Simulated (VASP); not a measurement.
Wanted: the native input for a VASP 6.6.1 run.

| Property | Result |
| --- | --- |
| Task | single point |
| Functional | PBEsol |
| Potentials or basis | VASP PAW PBE potentials, release 64 (Re, C) |
| Cutoff | 520 eV |
| k mesh | 12 × 12 × 4 |
| Occupations | gaussian, width 0.1 eV |
| Spin | no spin polarisation |
| Dipole correction | no |
| Further INCAR settings | ALGO = Normal; EDIFF = 1e-06; NBANDS = 27 |

The structure of Re2C lies in POSCAR:

```
Re2C
1.0
    2.7066586853      0.0000000000      0.0000000000
   -1.3533293427      2.3440351809      0.0000000000
    0.0000000000      0.0000000000      9.4802539511
Re C
4 2
Direct
    0.3333333333      0.6666666667      0.6078724021
    0.6666666667      0.3333333333      0.1078724021
    0.6666666667      0.3333333333      0.3921275979
    0.3333333333      0.6666666667      0.8921275979
    0.3333333333      0.6666666667      0.2500000000
    0.6666666667      0.3333333333      0.7500000000
```

This cell differs from its parent crystal: volume scaled by 0.88, then relaxed in part.

These files were run (other wordings do the same):

INCAR

```
  ALGO = Normal
  EDIFF = 1E-6
  ENCUT = 520
  GGA = PS
  ISIF = 2
  ISMEAR = 0
  LASPH = True
  LCHARG = False
  LREAL = False
  LWAVE = False
  NBANDS = 27
  NELM = 80
  PREC = Accurate
  SIGMA = 0.1
```

KPOINTS

```
k-points
0
Gamma
  12 12 4
```

Potentials or basis: VASP PAW PBE potentials, release 64 (Re, C).

Launch:

```sh
$ cat potpaw_PBE.64/Re/POTCAR potpaw_PBE.64/C/POTCAR > POTCAR
$ mpirun -np 1 vasp_std > vasp.out
```

Results of the run:

* Pressure: 77.6 GPa
* Largest force: 0.306 eV/Å
* Band gap on the k mesh: zero (band 18 reaches 13.00 eV, above the bottom of band 19 at 8.95 eV)

Caveat: the PAW data sets were made with another functional, which shifts forces and pressure a little; spin-orbit coupling is left out, which moves the levels of the heavy elements.

It took 3.2 min on 1 thread of AMD EPYC 7R43 64-Core Processor (Zen 3), on a shared host, peak memory 0.18 GiB.
